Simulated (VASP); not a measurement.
# BN (Qingsongite) (I-4m2) in VASP: single point with LDA

Aim: the single point of BN (Qingsongite) with LDA.

Everything below comes from runs of VASP 6.6.1. Logs are shortened: lines on timing, memory, paths and dates and some standing lists are left out, and cuts for length are marked.

### 1 The cell of the first run

The structure is tetragonal, space group I-4m2 (No. 119). The conventional cell has a = 2.505 Å, b = 2.505 Å, c = 3.644 Å, α = 90.00°, β = 90.00°, γ = 90.00°. Around B (site symmetry -4m2) lie 4 N at 1.55 Å. N (site symmetry -4m2) is surrounded by 4 B at 1.55 Å.

### 2 Single point, LDA (biaxial strain -2%)

INCAR reads:

```
SYSTEM = BN
  PREC = Accurate
  ENCUT = 520
  EDIFF = 1E-6
  ISMEAR = 0
  SIGMA = 0.01
  LREAL = .FALSE.
  LASPH = .TRUE.
  NELM = 80
  ALGO = Normal
  ISIF = 2
  LWAVE = .FALSE.
  LCHARG = .FALSE.
  NBANDS = 11
  LUSENCCL = .FALSE.
```

KPOINTS reads:

```
regular mesh
0
G
  10 10 10
  0 0 0
```

POSCAR reads:

```
BN
1.0
    0.0000000000      1.7713500000      1.8221302218
    1.7713500000      0.0000000000      1.8221302218
    1.7713500000      1.7713500000      0.0000000000
B N
1 1
Direct
    0.0000000000      0.0000000000      0.0000000000
    0.7500000000      0.7500000000      0.7500000000
```

Potentials or basis: VASP PAW LDA potentials, release 64 (B, N).

Launch:

```console
$ cat potpaw_LDA.64/B/POTCAR potpaw_LDA.64/N/POTCAR > POTCAR
$ mpirun -np 1 vasp_std > vasp.out
```

OUTCAR:

```text
SYSTEM = BN
   PREC = Accurate
   ENCUT = 520
   EDIFF = 1E-6
   ISMEAR = 0
   LREAL = .FALSE.
   LASPH = .TRUE.
   NELM = 80
   ISIF = 2

 ion  position               nearest neighbor table
   1  0.000  0.000  0.000-   2 1.55   2 1.55   2 1.55   2 1.55
   2  0.750  0.750  0.750-   1 1.55   1 1.55   1 1.55   1 1.55

  LATTYP: Found a body centered tetragonal cell.
 ALAT       =     2.5050671937
 C/A-ratio  =     1.4547555661

  Lattice vectors:

 A1 = (  -1.7713500000,   0.0000000000,   1.8221302218)
 A2 = (   1.7713500000,   0.0000000000,   1.8221302218)
 A3 = (   0.0000000000,   1.7713500000,  -1.8221302218)

Analysis of symmetry for initial positions (statically):
=====================================================================
 Subroutine PRICEL returns:
 Original cell was already a primitive cell.

 Routine SETGRP: Setting up the symmetry group for a
 body centered tetragonal supercell.

 Subroutine GETGRP returns: Found  8 space group operations
 (whereof  8 operations were pure point group operations)
 out of a pool of 16 trial point group operations.

The static configuration has the point symmetry D_2d.

Analysis of symmetry for dynamics (positions and initial velocities):
=====================================================================
 Subroutine PRICEL returns:
 Original cell was already a primitive cell.

 Routine SETGRP: Setting up the symmetry group for a
 body centered tetragonal supercell.

 Subroutine GETGRP returns: Found  8 space group operations
 (whereof  8 operations were pure point group operations)
 out of a pool of 16 trial point group operations.

The dynamic configuration has the point symmetry D_2d.

 Subroutine INISYM returns: Found  8 space group operations
 (whereof  8 operations are pure point group operations),
 and found     1 'primitive' translations

----------------------------------------------------------------------------------------

                                     Primitive cell

  volume of cell :      11.4345

  direct lattice vectors                    reciprocal lattice vectors
     0.000000000  1.771350000  1.822130222    -0.282270585  0.282270585  0.274404098
     1.771350000  0.000000000  1.822130222     0.282270585 -0.282270585  0.274404098
     1.771350000  1.771350000  0.000000000     0.282270585  0.282270585 -0.274404098

  length of vectors
     2.541227925  2.541227925  2.505067194     0.484407860  0.484407860  0.484407860

  position of ions in fractional coordinates (direct lattice)
     0.000000000  0.000000000  0.000000000
     0.750000000  0.750000000  0.750000000

  ion indices of the primitive-cell ions
   primitive index   ion index
                 1           1
                 2           2

----------------------------------------------------------------------------------------

 KPOINTS: regular mesh

Automatic generation of k-mesh.
 Grid dimensions read from file:
 generate k-points for:   10   10   10

 Generating k-lattice:

  Cartesian coordinates                     Fractional coordinates (reciprocal lattice)
    -0.028227058  0.028227058  0.027440410     0.100000000  0.000000000  0.000000000
     0.028227058 -0.028227058  0.027440410     0.000000000  0.100000000  0.000000000
     0.028227058  0.028227058 -0.027440410     0.000000000  0.000000000  0.100000000

  Length of vectors
     0.048440786  0.048440786  0.048440786

  Shift w.r.t. Gamma in fractional coordinates (k-lattice)
     0.000000000  0.000000000  0.000000000

 Subroutine IBZKPT returns following result:
 ===========================================

 Found    102 irreducible k-points:

 Following reciprocal coordinates:
            Coordinates               Weight
  0.000000  0.000000  0.000000      1.000000
  0.100000  0.000000  0.000000      8.000000
  0.200000  0.000000  0.000000      8.000000
  0.300000  0.000000  0.000000      8.000000
  0.400000  0.000000  0.000000      8.000000
  0.500000  0.000000  0.000000      4.000000
[... 16 lines left out ...]
  0.300000  0.300000  0.000000      2.000000
  0.400000  0.300000  0.000000      8.000000
 [... further k-points ...]
   k-points           NKPTS =    102   k-points in BZ     NKDIM =    102   number of bands    NBANDS=     11
   number of dos      NEDOS =    301   number of ions     NIONS =      2
   total plane-waves  NPLWV =   8000
   dimension x,y,z NGX =    20 NGY =   20 NGZ =   20
   dimension x,y,z NGXF=    40 NGYF=   40 NGZF=   40
   ions per type =               1   1
   NGX,Y,Z   is equivalent  to a cutoff of  13.08, 13.08, 13.27 a.u.
   NGXF,Y,Z  is equivalent  to a cutoff of  26.17, 26.17, 26.55 a.u.
 SYSTEM =  BN
   PREC   = accura    normal or accurate (medium, high low for compatibility)
   ISTART =      0    job   : 0-new  1-cont  2-samecut
   ICHARG =      2    charge: 1-file 2-atom 10-const
   ISPIN  =      1    spin polarized calculation?
   LNONCOLLINEAR =      F non collinear calculations
   LSORBIT =      F    spin-orbit coupling
   LASPH  =      T    aspherical Exc in radial PAW
   ENCUT  =  520.0 eV  38.22 Ry    6.18 a.u.   4.72  4.72  4.66*2*pi/ulx,y,z
   NELM   =     80;   NELMIN=  2; NELMDL= -5     # of ELM steps
   EDIFF  = 0.1E-05   stopping-criterion for ELM
   LREAL  =      F    real-space projection
   EDIFFG = 0.1E-04   stopping-criterion for IOM
   NSW    =      0    number of steps for IOM
   IBRION =     -1    ionic relax: 0-MD 1-quasi-New 2-CG
   NFREE  =      0    steps in history (QN), initial steepest desc. (CG)
   ISIF   =      2    stress and relaxation
   ISYM   =      2    0-nonsym 1-usesym 2-fastsym
   POTIM  = 0.5000    time-step for ionic-motion
   TEBEG  =    0.0;   TEEND  =   0.0 temperature during run
   PSTRESS=    0.0 pullay stress
   NELECT =       8.0000    total number of electrons
   NUPDOWN=      -1.0000    fix difference up-down
   EMIN   =  10.00;   EMAX   =-10.00  energy-range for DOS
   EFERMI =   0.00;   METHOD = LEGACY
   ISMEAR =     0;   SIGMA  =   0.01  broadening in eV -4-tet -1-fermi 0-gaus
   EFERMI_NEDOS =   21; number of points for ismear=-14 and -15
   IALGO  =     38    algorithm
   IMIX   =      4    mixing-type and parameters
     AMIX     =   0.40;   BMIX     =  1.00
     AMIX_MAG =   1.60;   BMIX_MAG =  1.00
  volume/ion in A,a.u.               =       5.72        38.58
  Fermi-wavevector in a.u.,A,eV,Ry     =   1.453334  2.746403 28.737950  2.112180
  Thomas-Fermi vector in A             =   2.570612
   LORBIT       =      0    0 simple, 1 ext, 2 COOP (PROOUT), +10 PAW based schemes
   GGA     = CA    functional components
   LHFCALC =     F    Hartree Fock is set to
   AEXX    =    0.0000 exact exchange contribution
   IVDW    =     0    specifies the selected vdW correction
   LEPSILON=     F    determine dielectric tensor
   LRPA    =     F    only Hartree local field effects (RPA)
 non-spin polarized calculation
 Gauss-broadening in eV      SIGMA  =   0.01
  energy-cutoff  :      520.00
  volume of cell :       11.43
 maximum number of plane-waves:       318
   NGX =  9   NGY =  9   NGZ =  9

 number of electron       7.9999999 magnetization

 Free energy of the ion-electron system (eV)
  ---------------------------------------------------
  ext. energy  EPLUGINS =         0.00000000
  ---------------------------------------------------
  free energy    TOTEN  =       -19.40090282 eV

  energy without entropy =      -19.40090282  energy(sigma->0) =      -19.40090282

 E-fermi :   8.1033     XC(G=0): -13.2617

 val. band max:        7.9009215621   @ k =   0.0000   0.0000   0.0000
 cond. band min:      12.0165576942   @ k =   0.5000   0.0000   0.5000
 fundamental gap:      4.1156361321
 Fermi energy:         8.1033305962

 k-point     1 :       0.0000    0.0000    0.0000
  band No.  band energies     occupation
      1     -12.6398      2.00000
      2       7.5997      2.00000
      3       7.9009      2.00000
      4       7.9009      2.00000
      5      16.5766      0.00000
      6      16.5766      0.00000
      7      16.7785      0.00000
      8      18.7652      0.00000
      9      32.9115      0.00000
     10      35.1242      0.00000
     11      35.3569      0.00000

 k-point     2 :       0.1000    0.0000    0.0000
  band No.  band energies     occupation
      1     -12.3895      2.00000
      2       6.4975      2.00000
      3       7.4352      2.00000
      4       7.6515      2.00000
      5      16.8719      0.00000
      6      16.9816      0.00000
      7      17.2277      0.00000
      8      19.4862      0.00000
      9      32.2673      0.00000
     10      32.7674      0.00000
     11      33.7054      0.00000

 k-point     3 :       0.2000    0.0000    0.0000
  band No.  band energies     occupation
      1     -11.6510      2.00000
      2       3.7459      2.00000
      3       6.7924      2.00000
      4       7.0946      2.00000
      5      17.3608      0.00000
      6      17.8401      0.00000
      7      18.0235      0.00000
      8      21.0167      0.00000
      9      31.0976      0.00000
     10      31.8316      0.00000
     11      32.0221      0.00000

 k-point     4 :       0.3000    0.0000    0.0000
  band No.  band energies     occupation
      1     -10.4767      2.00000
      2       0.7173      2.00000
      3       6.1548      2.00000
      4       6.5358      2.00000
      5      17.7290      0.00000
      6      18.4926      0.00000
      7      18.6012      0.00000
      8      22.2687      0.00000
      9      31.0218      0.00000
     10      31.9613      0.00000
     11      32.0880      0.00000
[... 239 lines left out ...]
 k-point    22 :      -0.2000    0.2000    0.0000
  band No.  band energies     occupation
      1     -10.0438      2.00000
      2       1.4073      2.00000
      3       3.2375      2.00000
      4       6.6798      2.00000
      5      18.8295      0.00000
      6      18.8969      0.00000
      7      19.1874      0.00000
      8      21.7637      0.00000
      9      29.4602      0.00000
     10      30.4413      0.00000
     11      35.2792      0.00000

 k-point    23 :       0.3000    0.3000    0.0000
  band No.  band energies     occupation
      1      -9.8869      2.00000
      2       2.3118      2.00000
      3       4.2148      2.00000
      4       4.2148      2.00000
      5      14.1687      0.00000
      6      18.9969      0.00000
      7      22.6962      0.00000
      8      22.6962      0.00000
      9      26.3919      0.00000
     10      35.3475      0.00000
     11      40.7839      0.00000

 k-point    24 :       0.4000    0.3000    0.0000
  band No.  band energies     occupation
      1      -8.8627      2.00000
      2       0.7944      2.00000
      3       3.2154      2.00000
      4       3.8136      2.00000
      5      14.1717      0.00000
      6      18.9157      0.00000
      7      23.4688      0.00000
      8      23.5808      0.00000
      9      27.3912      0.00000
     10      35.0678      0.00000
     11      40.2948      0.00000

 [... further k-points ...]
[... 5 lines left out ...]
  --------------------------------------------------------------------------------------
  -------------------------------------------------------------------------------------
  Total        0.6209706      0.6209706     -0.7097239      0.0000000     -0.0000000      0.0000000
  in kB       87.0088557     87.0088557    -99.4447501      0.0000000     -0.0000000      0.0000000
  external PRESSURE =      24.8576538 kB  Pullay stress =       0.0000000 kB

 VOLUME and BASIS-vectors are now :
 -----------------------------------------------------------------------------
  energy-cutoff  :      520.00
  volume of cell :       11.43
      direct lattice vectors                 reciprocal lattice vectors
     0.000000000  1.771350000  1.822130222    -0.282270585  0.282270585  0.274404098
     1.771350000  0.000000000  1.822130222     0.282270585 -0.282270585  0.274404098
     1.771350000  1.771350000  0.000000000     0.282270585  0.282270585 -0.274404098

 POSITION                                       TOTAL-FORCE (eV/Angst)
 -----------------------------------------------------------------------------------
      0.00000      0.00000      0.00000         0.000000      0.000000     -0.000000
      2.65702      2.65702      2.73320         0.000000      0.000000      0.000000
 -----------------------------------------------------------------------------------
    total drift:                               -0.000001     -0.000001      0.000002

  FREE ENERGIE OF THE ION-ELECTRON SYSTEM (eV)
  ---------------------------------------------------
  free  energy   TOTEN  =       -19.4009028237 eV

  energy  without entropy=      -19.4009028237  energy(sigma->0) =      -19.40090282
```

Run time: 95 s. Hardware: 1 × NVIDIA H100 80GB with 1 thread of Intel Xeon Platinum 8481C at 2.70GHz (Sapphire Rapids), shared host; peak memory 1.1 GiB.

What came out:

```yaml
Free_energy: -19.4009 eV
Pressure: 2.5 GPa
Band_gap_on_the_k_mesh: 4.12 eV, indirect (least direct gap 8.68 eV)
```

A k mesh can miss the band edges.
